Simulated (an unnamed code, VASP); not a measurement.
# K2NiF6 (Fm-3m): VASP beside the unnamed code

Aim: how closely do two programs agree when they are given the same cell, functional and k mesh? The cell is taken from a series of runs on this material, whose earlier steps may have relaxed, scaled, displaced or heated it; both programs get it as it stands.

Calculated with the unnamed code; plane waves, with VASP 6.6.1 beside it; PBEsol.

## (1) Starting point

The structure is cubic, space group Fm-3m (No. 225). Conventional cell: a = 8.003 Å, b = 8.003 Å, c = 8.003 Å, α = 90.00°, β = 90.00°, γ = 90.00°. K has 12 F at 2.84 Å nearest. Nearest to Ni lie 6 F at 1.78 Å. Nearest to F lie 1 Ni at 1.78 Å and 4 K at 2.84 Å. Farther neighbours and most contacts between anions are not listed.

Coordinates:

```cif
data_structure
_symmetry_space_group_name_H-M 'Fm-3m'
_symmetry_Int_Tables_number 225
_cell_length_a 8.0026
_cell_length_b 8.0026
_cell_length_c 8.0026
_cell_angle_alpha 90.000
_cell_angle_beta 90.000
_cell_angle_gamma 90.000
_cell_volume 512.50
loop_
_atom_site_label
_atom_site_type_symbol
_atom_site_symmetry_multiplicity
_atom_site_Wyckoff_symbol
_atom_site_fract_x
_atom_site_fract_y
_atom_site_fract_z
_atom_site_occupancy
K1 K 8 c 0.25000 0.75000 0.75000 1
Ni1 Ni 4 a 0.00000 0.00000 0.00000 1
F1 F 24 e 0.50000 0.27718 0.00000 1
```

## (2) VASP: relaxation of cell and atoms, PBEsol

The relaxed volume is the usual yardstick between codes: in a stiff, nearly cubic crystal its relative difference is about their pressure difference at one cell divided by the bulk modulus.

Lines of VASP's logs that name or quote its potential files are left out.

Input file INCAR:

```
PREC     = Accurate       # precision mode
ENCUT    = 600            # plane-wave cutoff, eV
EDIFF    = 1E-6           # SCF threshold, eV
ISMEAR   = -1             # smearing method
SIGMA    = 0.01           # smearing width, eV
LREAL    = False          # projectors in reciprocal space
LASPH    = True           # aspherical terms in the spheres
NELM     = 80             # most SCF steps
ALGO     = Normal         # electronic algorithm
ISIF     = 3              # what is computed and relaxed
LWAVE    = False          # write WAVECAR
LCHARG   = False          # write CHGCAR
GGA      = PS             # functional
IBRION   = 2              # ionic algorithm
NSW      = 80             # ionic steps
EDIFFG   = -0.01          # ionic threshold
```

Input file POSCAR:

```
K2NiF6
1.0
    0.0000000000      4.0012947000      4.0012947000
    4.0012947000      0.0000000000      4.0012947000
    4.0012947000      4.0012947000      0.0000000000
K Ni F
2 1 6
Direct
    0.2500000000      0.2500000000      0.2500000000
    0.7500000000      0.7500000000      0.7500000000
    0.0000000000      0.0000000000      0.0000000000
    0.7771798700      0.2228201300      0.7771798700
    0.2228201300      0.2228201300      0.7771798700
    0.7771798700      0.7771798700      0.2228201300
    0.2228201300      0.7771798700      0.2228201300
    0.2228201300      0.7771798700      0.7771798700
    0.7771798700      0.2228201300      0.2228201300
```

Input file KPOINTS:

```
regular mesh
0
Gamma
  6 6 6
```

Potentials, in the order of the species: K_sv, Ni and F (PBE family, release 64).

Launch:

```
mpirun -np 1 vasp_std > vasp.out
```

Numbers of over 12 decimals in the logs are rounded to 6 here.

What it wrote:

```text
[banner, memory and clock lines left out]
POSCAR found type information on POSCAR K NiF
 POSCAR found :  3 types and       9 ions
|                                                                             |
|                                                                             |
|     You enforced a specific xc type in the INCAR file but a different       |
|     [... a line on the potential file left out ...]
|     I HOPE YOU KNOW WHAT YOU ARE DOING!                                     |
|                                                                             |

 LDA part: xc-table for (Slater+PW92), standard interpolation
 POSCAR, INCAR and KPOINTS ok, starting setup
 FFT: planning ... GRIDC
 FFT: planning ... GRID_SOFT
 FFT: planning ... GRID
 WAVECAR not read
 entering main loop
N       E                     dE             d eps       ncg     rms          rms(c)
DAV:   1     0.846929241993E+03    0.84693E+03   -0.39354E+04  1344   0.192E+03
DAV:   2     0.354944841342E+02   -0.81143E+03   -0.76642E+03  1590   0.511E+02
DAV:   3    -0.475519824730E+02   -0.83046E+02   -0.82495E+02  1522   0.181E+02
DAV:   4    -0.514007307486E+02   -0.38487E+01   -0.38395E+01  2064   0.314E+01
DAV:   5    -0.515020134209E+02   -0.10128E+00   -0.10122E+00  2104   0.449E+00    0.311E+01
DAV:   6    -0.506155520629E+02    0.88646E+00   -0.76875E+01  1618   0.960E+01    0.437E+01
DAV:   7    -0.401200418758E+02    0.10496E+02   -0.22415E+01  1536   0.989E+01    0.775E+00
DAV:   8    -0.400895625646E+02    0.30479E-01   -0.26225E+00  1826   0.110E+01    0.357E+00
DAV:   9    -0.400758980392E+02    0.13665E-01   -0.29923E-01  1882   0.692E+00    0.149E+00
DAV:  10    -0.400679389731E+02    0.79591E-02   -0.39134E-02  1902   0.397E+00    0.372E-01
DAV:  11    -0.400671967226E+02    0.74225E-03   -0.94133E-03  2026   0.104E+00    0.125E-01
DAV:  12    -0.400680835930E+02   -0.88687E-03   -0.23201E-03  1992   0.739E-01    0.176E-01
DAV:  13    -0.400677197591E+02    0.36383E-03   -0.12976E-03  2068   0.604E-01    0.335E-02
DAV:  14    -0.400677293717E+02   -0.96126E-05   -0.19791E-04  1592   0.762E-02    0.242E-02
DAV:  15    -0.400677226667E+02    0.67050E-05   -0.18796E-05  1748   0.684E-02    0.420E-03
DAV:  16    -0.400677232393E+02   -0.57260E-06   -0.45121E-06  1320   0.136E-02
   1 F= -.40067723E+02 E0= -.40067723E+02  d E =-.400677E+02
[...]
2 F= -.40069190E+02 E0= -.40069190E+02  d E =-.146683E-02
[...]
3 F= -.40070097E+02 E0= -.40070097E+02  d E =-.237343E-02
[...]
4 F= -.40070961E+02 E0= -.40070961E+02  d E =-.864244E-03
[...]
5 F= -.40072471E+02 E0= -.40072471E+02  d E =-.237467E-02
[...]
6 F= -.40072626E+02 E0= -.40072626E+02  d E =-.252924E-02
[...]
7 F= -.40072389E+02 E0= -.40072389E+02  d E =0.237167E-03
       N       E                     dE             d eps       ncg     rms          rms(c)
DAV:   1    -0.400792318516E+02   -0.68424E-02   -0.13813E-01  1444   0.288E+00    0.628E-01
DAV:   2    -0.400735497123E+02    0.56821E-02   -0.21704E-02  1554   0.146E+00    0.268E-01
DAV:   3    -0.400737441667E+02   -0.19445E-03   -0.47902E-03  1708   0.127E+00    0.282E-01
DAV:   4    -0.400727150134E+02    0.10292E-02   -0.14797E-03  1854   0.761E-01    0.662E-02
DAV:   5    -0.400726838381E+02    0.31175E-04   -0.24177E-04  1876   0.980E-02    0.459E-02
DAV:   6    -0.400726888814E+02   -0.50433E-05   -0.23955E-05  2082   0.257E-02    0.118E-02
DAV:   7    -0.400726906727E+02   -0.17914E-05   -0.22417E-06  1274   0.100E-02    0.269E-03
DAV:   8    -0.400726912627E+02   -0.58993E-06   -0.30632E-07   744   0.406E-03
   8 F= -.40072691E+02 E0= -.40072691E+02  d E =-.653550E-04
[... lines that VASP prints between these steps are left out, but for these:]
 ZBRENT: can't locate minimum, use default step
 ZBRENT: extrapolating
 reached required accuracy - stopping structural energy minimisation
```

Parts of OUTCAR (step 2):

```text
 ion  position               nearest neighbor table
   1  0.250  0.250  0.250-   4 2.84   6 2.84   9 2.84   6 2.84   7 2.84   8 2.84   4 2.84   5 2.84
                             8 2.84   5 2.84   7 2.84   9 2.84
   2  0.750  0.750  0.750-   4 2.84   6 2.84   8 2.84   6 2.84   7 2.84   9 2.84   4 2.84   5 2.84
                             9 2.84   5 2.84   7 2.84   8 2.84
   3  0.000  0.000  0.000-   4 1.78   5 1.78   6 1.78   7 1.78   8 1.78   9 1.78
   4  0.777  0.223  0.777-   3 1.78   2 2.84   2 2.84   1 2.84   1 2.84
   5  0.223  0.223  0.777-   3 1.78   2 2.84   1 2.84   2 2.84   1 2.84
   6  0.777  0.777  0.223-   3 1.78   2 2.84   2 2.84   1 2.84   1 2.84
   7  0.223  0.777  0.223-   3 1.78   2 2.84   1 2.84   2 2.84   1 2.84
   8  0.223  0.777  0.777-   3 1.78   2 2.84   2 2.84   1 2.84   1 2.84
   9  0.777  0.223  0.223-   3 1.78   2 2.84   1 2.84   2 2.84   1 2.84

----------------------------------------------------------------------------------------

  volume of cell :     128.1243

  direct lattice vectors                    reciprocal lattice vectors
     0.000000000  4.001294700  4.001294700    -0.124959554  0.124959554  0.124959554
     4.001294700  0.000000000  4.001294700     0.124959554 -0.124959554  0.124959554
     4.001294700  4.001294700  0.000000000     0.124959554  0.124959554 -0.124959554

 Following reciprocal coordinates:
            Coordinates               Weight
  0.000000  0.000000  0.000000      1.000000
  0.166667  0.000000  0.000000      8.000000
[...]
7     -22.5581      2.00000
      8     -22.5389      2.00000
      9     -11.5412      2.00000
     10     -11.5385      2.00000
     11     -11.4988      2.00000
     12     -11.4955      2.00000
     13     -11.4439      2.00000
     14     -11.4171      2.00000
     15      -6.8527      2.00000
     16      -6.7346      2.00000
     17      -6.4315      2.00000
     18      -6.0365      2.00000
     19      -5.9794      2.00000
     20      -5.8913      2.00000
     21      -5.3512      2.00000
     22      -5.1854      2.00000
     23      -5.1147      2.00000
     24      -3.7269      2.00000
     25      -3.7045      2.00000
     26      -3.6792      2.00000
     27      -3.6570      2.00000
     28      -3.5755      2.00000
     29      -3.3867      2.00000
     30      -3.0543      2.00000
     31      -3.0117      2.00000
     32      -2.9158      2.00000
     33      -2.3867      2.00000
     34      -2.2892      2.00000
     35      -2.2544      2.00000
     36      -0.4170      0.00000
     37      -0.2590      0.00000
     38       7.8036      0.00000
     39       8.1874      0.00000
     40       8.4820      0.00000
     41       8.8704      0.00000
     42       9.0331      0.00000

 k-point    13 :       0.5000    0.5000    0.0000
  band No.  band energies     occupation
      1     -27.9194      2.00000
      2     -27.9018      2.00000
      3     -23.3688      2.00000
      4     -22.6547      2.00000
      5     -22.6547      2.00000
      6     -22.6386      2.00000
      7     -22.6008      2.00000
      8     -22.5184      2.00000
      9     -11.5620      2.00000
     10     -11.5620      2.00000
     11     -11.4990      2.00000
     12     -11.4404      2.00000
     13     -11.4404      2.00000
     14     -11.3949      2.00000
     15      -6.9474      2.00000
     16      -6.6645      2.00000
     17      -6.3747      2.00000
     18      -6.1677      2.00000
     19      -5.8733      2.00000
     20      -5.8733      2.00000
     21      -5.2686      2.00000
     22      -5.2686      2.00000
     23      -5.1115      2.00000
     24      -3.9290      2.00000
     25      -3.6782      2.00000
     26      -3.6391      2.00000
     27      -3.6391      2.00000
     28      -3.4284      2.00000
     29      -3.4284      2.00000
     30      -3.1266      2.00000
     31      -3.1266      2.00000
     32      -2.8044      2.00000
     33      -2.5099      2.00000
     34      -2.2157      2.00000
     35      -2.2157      2.00000
     36      -0.5636      0.00000
     37      -0.1721      0.00000
     38       7.6040      0.00000
     39       8.3130      0.00000
     40       8.5727      0.00000
     41       8.7832      0.00000
     42       8.9274      0.00000

 k-point    14 :       0.5000    0.3333    0.1667
  band No.  band energies     occupation
      1     -27.9211      2.00000
      2     -27.9029      2.00000
      3     -23.3716      2.00000
      4     -22.6799      2.00000
      5     -22.6491      2.00000
      6     -22.6261      2.00000
      7     -22.5636      2.00000
      8     -22.5314      2.00000
      9     -11.5709      2.00000
     10     -11.5560      2.00000
     11     -11.5128      2.00000
     12     -11.4643      2.00000
     13     -11.4585      2.00000
     14     -11.4394      2.00000
     15      -6.8435      2.00000
     16      -6.7134      2.00000
     17      -6.4818      2.00000
     18      -6.0595      2.00000
     19      -5.9304      2.00000
     20      -5.8894      2.00000
     21      -5.3482      2.00000
     22      -5.2499      2.00000
     23      -5.0990      2.00000
     24      -3.7854      2.00000
     25      -3.6792      2.00000
     26      -3.6293      2.00000
     27      -3.5227      2.00000
     28      -3.5172      2.00000
     29      -3.4084      2.00000
     30      -3.0364      2.00000
     31      -3.0001      2.00000
     32      -2.8693      2.00000
     33      -2.4021      2.00000
     34      -2.2990      2.00000
     35      -2.2561      2.00000
     36      -0.4020      0.00000
     37      -0.2298      0.00000
     38       7.0365      0.00000
     39       8.4396      0.00000
     40       8.6104      0.00000
     41       8.7903      0.00000
     42       8.8340      0.00000

 k-point    15 :      -0.3333    0.3333    0.1667
  band No.  band energies     occupation
      1     -27.9111      2.00000
      2     -27.9110      2.00000
      3     -23.3686      2.00000
      4     -22.6881      2.00000
      5     -22.6407      2.00000
      6     -22.6377      2.00000
      7     -22.5554      2.00000
      8     -22.5409      2.00000
      9     -11.5437      2.00000
     10     -11.5318      2.00000
     11     -11.5044      2.00000
     12     -11.4983      2.00000
     13     -11.4328      2.00000
     14     -11.4240      2.00000
     15      -6.8500      2.00000
     16      -6.7392      2.00000
     17      -6.4290      2.00000
     18      -6.0251      2.00000
     19      -5.9983      2.00000
     20      -5.8832      2.00000
     21      -5.3584      2.00000
     22      -5.1619      2.00000
     23      -5.1319      2.00000
     24      -3.7815      2.00000
     25      -3.6818      2.00000
     26      -3.6731      2.00000
     27      -3.6382      2.00000
     28      -3.5221      2.00000
     29      -3.4330      2.00000
     30      -3.0830      2.00000
     31      -2.9586      2.00000
     32      -2.9431      2.00000
     33      -2.3528      2.00000
     34      -2.3361      2.00000
     35      -2.2389      2.00000
     36      -0.4162      0.00000
     37      -0.2597      0.00000
     38       7.8984      0.00000
     39       7.9900      0.00000
     40       8.6096      0.00000
     41       8.9040      0.00000
     42       9.1668      0.00000

------------------------ aborting loop because EDIFF is reached ----------------------------------------

  FORCE on cell =-STRESS in cart. coord.  units (eV):
  Direction    XX          YY          ZZ          XY          YZ          ZX
  --------------------------------------------------------------------------------------
  augment   299.21796   299.21796   299.21796    -0.00014    -0.00014    -0.00014
  -------------------------------------------------------------------------------------
  Total       -0.0029805     -0.0029805     -0.0029805      0.0000000      0.0000000     -0.0000000
  in kB       -0.0364517     -0.0364517     -0.0364517      0.0000000      0.0000000     -0.0000000
  external PRESSURE =      -0.0364517 kB  Pullay stress =       0.0000000 kB

 VOLUME and BASIS-vectors are now :
 -----------------------------------------------------------------------------
  energy-cutoff  :      600.00
  volume of cell :      131.00
      direct lattice vectors                 reciprocal lattice vectors
    -0.000000000  4.031043369  4.031043369    -0.124037366  0.124037366  0.124037366
     4.031043369  0.000000000  4.031043369     0.124037366 -0.124037366  0.124037366
     4.031043369  4.031043369 -0.000000000     0.124037366  0.124037366 -0.124037366

 POSITION                                       TOTAL-FORCE (eV/Angst)
 -----------------------------------------------------------------------------------
      2.01552      2.01552      2.01552         0.000000      0.000000     -0.000000
      6.04657      6.04657      6.04657         0.000000      0.000000     -0.000000
      0.00000      0.00000      0.00000         0.000000      0.000000     -0.000000
      4.03104      6.27517      4.03104         0.000000     -0.001941     -0.000000
      4.03104      4.03104      1.78691         0.000000      0.000000      0.001941
      4.03104      4.03104      6.27517         0.000000      0.000000     -0.001941
      4.03104      1.78691      4.03104         0.000000      0.001941     -0.000000
      6.27517      4.03104      4.03104        -0.001941      0.000000     -0.000000
      1.78691      4.03104      4.03104         0.001941      0.000000     -0.000000
 -----------------------------------------------------------------------------------
    total drift:                                0.000000      0.000000      0.000000

  FREE ENERGIE OF THE ION-ELECTRON SYSTEM (eV)
  ---------------------------------------------------
  free  energy   TOTEN  =       -40.0726912627 eV

  energy  without entropy=      -40.0726912627  energy(sigma->0) =      -40.07269126

 reached required accuracy - stopping structural energy minimisation

[... 1 further part left out ...]
```

CONTCAR:

```
K2NiF6
   1.00000000000000
    -0.0000000000000000    4.0310433688540845    4.0310433688540845
     4.0310433688540845    0.0000000000000000    4.0310433688540845
     4.0310433688540845    4.0310433688540845   -0.0000000000000000
  K               Ni              F
     2     1     6
Direct
     0.2500000000000000    0.2500000000000000    0.2500000000000000
     0.7500000000000000    0.7500000000000000    0.7500000000000000
     0.0000000000000000    0.0000000000000000    0.0000000000000000
     0.7783560853522599    0.2216439146477401    0.7783560853522599
     0.2216439146477401    0.2216439146477401    0.7783560853522599
     0.7783560853522599    0.7783560853522599    0.2216439146477401
     0.2216439146477401    0.7783560853522599    0.2216439146477401
     0.2216439146477401    0.7783560853522599    0.7783560853522599
     0.7783560853522599    0.2216439146477401    0.2216439146477401
```

This run has no spin polarisation, so a moment on Ni, if there is one, isn't seen.

(Continued in part 2 of 2.)

[Lines on the potential files, build, host, timing and source positions are cut from VASP's logs without a mark.]

[Logs are printed without paths, hosts, clocks, repeated set-up lines and the standing remarks that a program may print on its own settings, such as how far it seeks lower states.]

[Hosts, paths, dates, database ids (printed as entryN), source tags and the programs' standing remarks are cut or masked in the printed files.]

[VASP runs that did not converge can be left out without a line of their own.]
